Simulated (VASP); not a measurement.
# K2CdSe2O6: a set of VASP runs, part 2 of 2

How do the results for K2CdSe2O6 move with the method? The start is a cell from a database of measured crystal structures.

VASP 6.6.1, plane waves and PAW; the level of theory is named at each step.

So far. Step 2 (Reference run): The pressure is 6.20 GPa and the largest force 1.694 eV/Å, so the cell is not at a minimum at these settings.

## (3) Self-consistent run (SCAN, through ASE) (continued)

Level of this step: SCAN; plane waves and PAW (Cd, Se, K_sv, O) (VASP).

From OUTCAR (step 3):

```text
  LATTYP: Found a trigonal (rhomboedric) cell.
 ALAT       =     7.1214383748
 COS(alpha) =     0.6799607593

The static configuration has the point symmetry D_3d.

 Found     19 irreducible k-points:

   k-points           NKPTS =     19   k-points in BZ     NKDIM =     19   number of bands    NBANDS=     50

   NELECT =      78.0000    total number of electrons

 E-fermi :   0.7685

 k-point     1 :       0.0000    0.0000    0.0000
  band No.  band energies     occupation
    ...
     35      -0.2823      2.00000
     36      -0.1260      2.00000
     37      -0.1260      2.00000
     38      -0.1084      2.00000
     39      -0.0640      2.00000
     40       4.6181      0.00000
     41       5.3841      0.00000
     42       5.3841      0.00000
     43       6.1673      0.00000
     44       6.7165      0.00000
    ...

 k-point     2 :       0.2000    0.0000    0.0000
  band No.  band energies     occupation
    ...
     35      -0.4014      2.00000
     36      -0.3796      2.00000
     37      -0.2769      2.00000
     38      -0.1181      2.00000
     39       0.1058      2.00000
     40       4.9601      0.00000
     41       5.3840      0.00000
     42       5.4881      0.00000
     43       6.5937      0.00000
     44       6.9442      0.00000
    ...

  Total        2.2242744      2.2242744      0.8110201      0.0000000      0.0000000      0.0000000
  in kB       20.0698340     20.0698340      7.3179093      0.0000000      0.0000000      0.0000000
  external PRESSURE =      15.8191924 kB  Pullay stress =       0.0000000 kB

  energy-cutoff  :      520.00
  volume of cell :      177.56
      direct lattice vectors                 reciprocal lattice vectors
     2.848750000  1.644726580  6.316200000     0.175515577  0.101333966  0.052774347
    -2.848750000  1.644726580  6.316200000    -0.175515577  0.101333966  0.052774347
     0.000000000 -3.289453160  6.316200000     0.000000000 -0.202667931  0.052774347

 POSITION                                       TOTAL-FORCE (eV/Angst)
 -----------------------------------------------------------------------------------
      0.00000      0.00000      0.00000        -0.000000      0.000000     -0.000000
      0.00000      0.00000      7.12531        -0.000000      0.000000     -0.954143
      0.00000      0.00000     11.82329        -0.000000      0.000000      0.954143
      0.00000      0.00000      3.71532        -0.000000      0.000000     -0.014313
      0.00000      0.00000     15.23328        -0.000000      0.000000      0.014313
      0.00000     -1.53190      7.83095        -0.000000     -0.612562      0.365566
      1.32666      0.76595      7.83095         0.530494      0.306281      0.365566
     -1.32666      0.76595      7.83095        -0.530494      0.306281      0.365566
     -1.32666     -0.76595     11.11765        -0.530494     -0.306281     -0.365566
      0.00000      1.53190     11.11765        -0.000000      0.612562     -0.365566
      1.32666     -0.76595     11.11765         0.530494     -0.306281     -0.365566
 -----------------------------------------------------------------------------------
    total drift:                               -0.000000     -0.000000      0.000000

  FREE ENERGIE OF THE ION-ELECTRON SYSTEM (eV)
  ---------------------------------------------------
  free  energy   TOTEN  =      -140.3512115893 eV

  energy  without entropy=     -140.3512115893  energy(sigma->0) =     -140.35121159

 total charge
# of ion       s       p       d       tot
------------------------------------------
    1        0.283   0.234   9.684  10.201
    2        1.452   2.119   0.442   4.014
    3        1.452   2.119   0.442   4.014
    4        1.957   5.659   0.021   7.638
    5        1.957   5.659   0.021   7.638
    6        1.591   3.472   0.000   5.063
    7        1.591   3.472   0.000   5.063
    8        1.591   3.472   0.000   5.063
    9        1.591   3.472   0.000   5.063
   10        1.591   3.472   0.000   5.063
   11        1.591   3.472   0.000   5.063
--------------------------------------------------
tot         16.648  36.622  10.611  63.881

[... 4 parts as in an earlier step ...]

[... 6 further parts left out ...]
```

The PAW data sets were made with PBE, which is usual practice but a small mismatch for other functionals.

This step gave:

```yaml
scf_cycles: 16
irreducible_k_points: 19
free_energy_toten: -140.3512 eV
fermi_energy: 0.7685 eV
pressure: 1.582 GPa
valence_top_at_k: -0.4, 0.2, 0
gap_on_the_k_mesh: 4.336 eV
least_direct_gap_on_the_k_mesh: 4.682 eV
```

Force by atom:

```tsv
atom	x (eV/Å)	y (eV/Å)	z (eV/Å)	size
Cd1	0.000	0.000	0.000	0.000
Se2	0.000	0.000	-0.954	0.954
Se3	0.000	0.000	0.954	0.954
K4	0.000	0.000	-0.014	0.014
K5	0.000	0.000	0.014	0.014
O6	0.000	-0.613	0.366	0.713
O7	0.530	0.306	0.366	0.713
O8	-0.530	0.306	0.366	0.713
O9	-0.530	-0.306	-0.366	0.713
O10	0.000	0.613	-0.366	0.713
O11	0.530	-0.306	-0.366	0.713
```

The pressure is 1.58 GPa and the largest force 0.954 eV/Å, so the cell is not at a minimum at these settings.

## (4) Relaxing cell and atoms (PBE + D3

This step: PBE with D3, spin-polarised from a ferromagnetic start; plane waves and PAW (Cd, Se, K_sv, O_h) (VASP 6.6.1).

Properties are meant for the cell that this level of theory prefers, so cell and atoms are relaxed first (ISIF = 3) until forces and stress are small; EDIFFG sets the threshold. A dispersion term adds the long-range attraction that semilocal functionals lack. D3 makes the C6 coefficients depend on coordination; zero damping switches the term off at short range.

Input file INCAR:

```
SYSTEM = K2CdSe2O6
PREC = Accurate
ENCUT = 1000
EDIFF = 1E-06
NELM = 100
ISMEAR = 0
SIGMA = 0.05
LREAL = .FALSE.
ALGO = Normal
GGA = PE
IVDW = 11
NBANDS = 55
ISPIN = 2
MAGMOM = 0.5 0 0 0 0 0 0 0 0 0 0
LORBIT = 11
LWAVE = .FALSE.
LCHARG = .FALSE.
KPAR = 4
IBRION = 2
NSW = 60
ISIF = 3
EDIFFG = -0.01
```

Input file POSCAR:

```
K2CdSe2O6
1.0
    2.8487500000      1.6447265794      6.3162000000
   -2.8487500000      1.6447265794      6.3162000000
    0.0000000000     -3.2894531587      6.3162000000
Cd Se K O
1 2 2 6
Direct
    0.0014430000     -0.0039290000      0.0024760000
    0.3755770000      0.3781230000      0.3767900000
    0.6231520000      0.6232060000      0.6260480000
    0.1946450000      0.1947860000      0.2007100000
    0.8031950000      0.8011180000      0.8064890000
    0.2577630000      0.2582010000      0.7246270000
    0.7246430000      0.2583370000      0.2569210000
    0.2595260000      0.7212510000      0.2607080000
    0.2736150000      0.7398960000      0.7431190000
    0.7434240000      0.7413630000      0.2765850000
    0.7447580000      0.2771720000      0.7416370000
```

Input file KPOINTS:

```
Automatic mesh
0
Gamma
5 5 5
0 0 0
```

PAW data sets: Cd, Se, K_sv and O_h (PBE family, release 64).

Started as:

```console
> mpirun -np 4 vasp_std
```

Log:

```text
[... set-up lines as in an earlier step ...]
 entering main loop
       N       E                     dE             d eps       ncg     rms          rms(c)
DAV:   1     0.962850301171E+03    0.96285E+03   -0.55213E+04 13860   0.223E+03
DAV:   2     0.932360390805E+02   -0.86961E+03   -0.79710E+03 15652   0.468E+02
DAV:   3    -0.571772838833E+02   -0.15041E+03   -0.14781E+03 19081   0.170E+02
DAV:   4    -0.645639989807E+02   -0.73867E+01   -0.73207E+01 19408   0.346E+01
[...]
DAV:  14    -0.535557230804E+02   -0.96092E-05   -0.18399E-05 17984   0.231E-02    0.923E-03
DAV:  15    -0.535557244975E+02   -0.14171E-05   -0.42219E-06 17289   0.107E-02    0.548E-03
DAV:  16    -0.535557244213E+02    0.76205E-07   -0.86143E-07  9984   0.489E-03
   1 F= -.55657017E+02 E0= -.55657017E+02  d E =-.556570E+02  mag=    -0.0000
[...]
N       E                     dE             d eps       ncg     rms          rms(c)
DAV:   1    -0.545202505910E+02   -0.96453E+00   -0.35282E+02 13860   0.114E+02    0.145E+01
DAV:   2    -0.533022056084E+02    0.12180E+01   -0.12251E+01 17648   0.201E+01    0.632E+00
DAV:   3    -0.530147538323E+02    0.28745E+00   -0.92440E-01 16862   0.517E+00    0.443E+00
DAV:   4    -0.529522147172E+02    0.62539E-01   -0.24842E-01 20720   0.239E+00    0.208E+00
DAV:   5    -0.529446783472E+02    0.75364E-02   -0.49957E-02 21356   0.107E+00    0.814E-01
```

It took 48 min on 4 MPI ranks of AMD EPYC 7R43, shared host.

The run was cut off at its time limit.

More ranks or a longer limit would be the way on.

## (5) Summary of results

| Quantity | Value |
| --- | --- |
| pressure (PBE, 6×6×6 mesh) | 6.20 GPa (xx, yy, zz: 7.01, 7.01, 4.57) |
| gap on the k-mesh (PBE, 6×6×6 mesh) | 3.82 eV |
| pressure (SCAN, 5×5×5 mesh) | 1.58 GPa (xx, yy, zz: 2.01, 2.01, 0.73) |
| gap on the k-mesh (SCAN, 5×5×5 mesh) | 4.34 eV |

What this shows: Total energies from different functionals or data sets have different zeros and can't be compared. Gaps read on different meshes can't be compared where a mesh misses the band edge. Semilocal functionals usually underestimate gaps. Spin-orbit coupling is left out; it would split some degenerate bands. No search among competing phases was made, and a listed structure need not be the one stable at ambient conditions. All values are for a static lattice at zero temperature.

[Lines on the potential files, build, host, timing and source positions are cut from VASP's logs without a mark.]

[Logs are printed without paths, hosts, clocks, repeated set-up lines and the standing remarks that a program may print on its own settings, such as how far it seeks lower states.]

[Hosts, paths, dates, database ids (printed as entryN), source tags and the programs' standing remarks are cut or masked in the printed files.]

[A measured line is paired with the nearest computed mode of its activity, which favours agreement.]

[In band tables of VASP the shares of atoms and orbitals are scaled to a sum of 1 inside the atoms' spheres.]
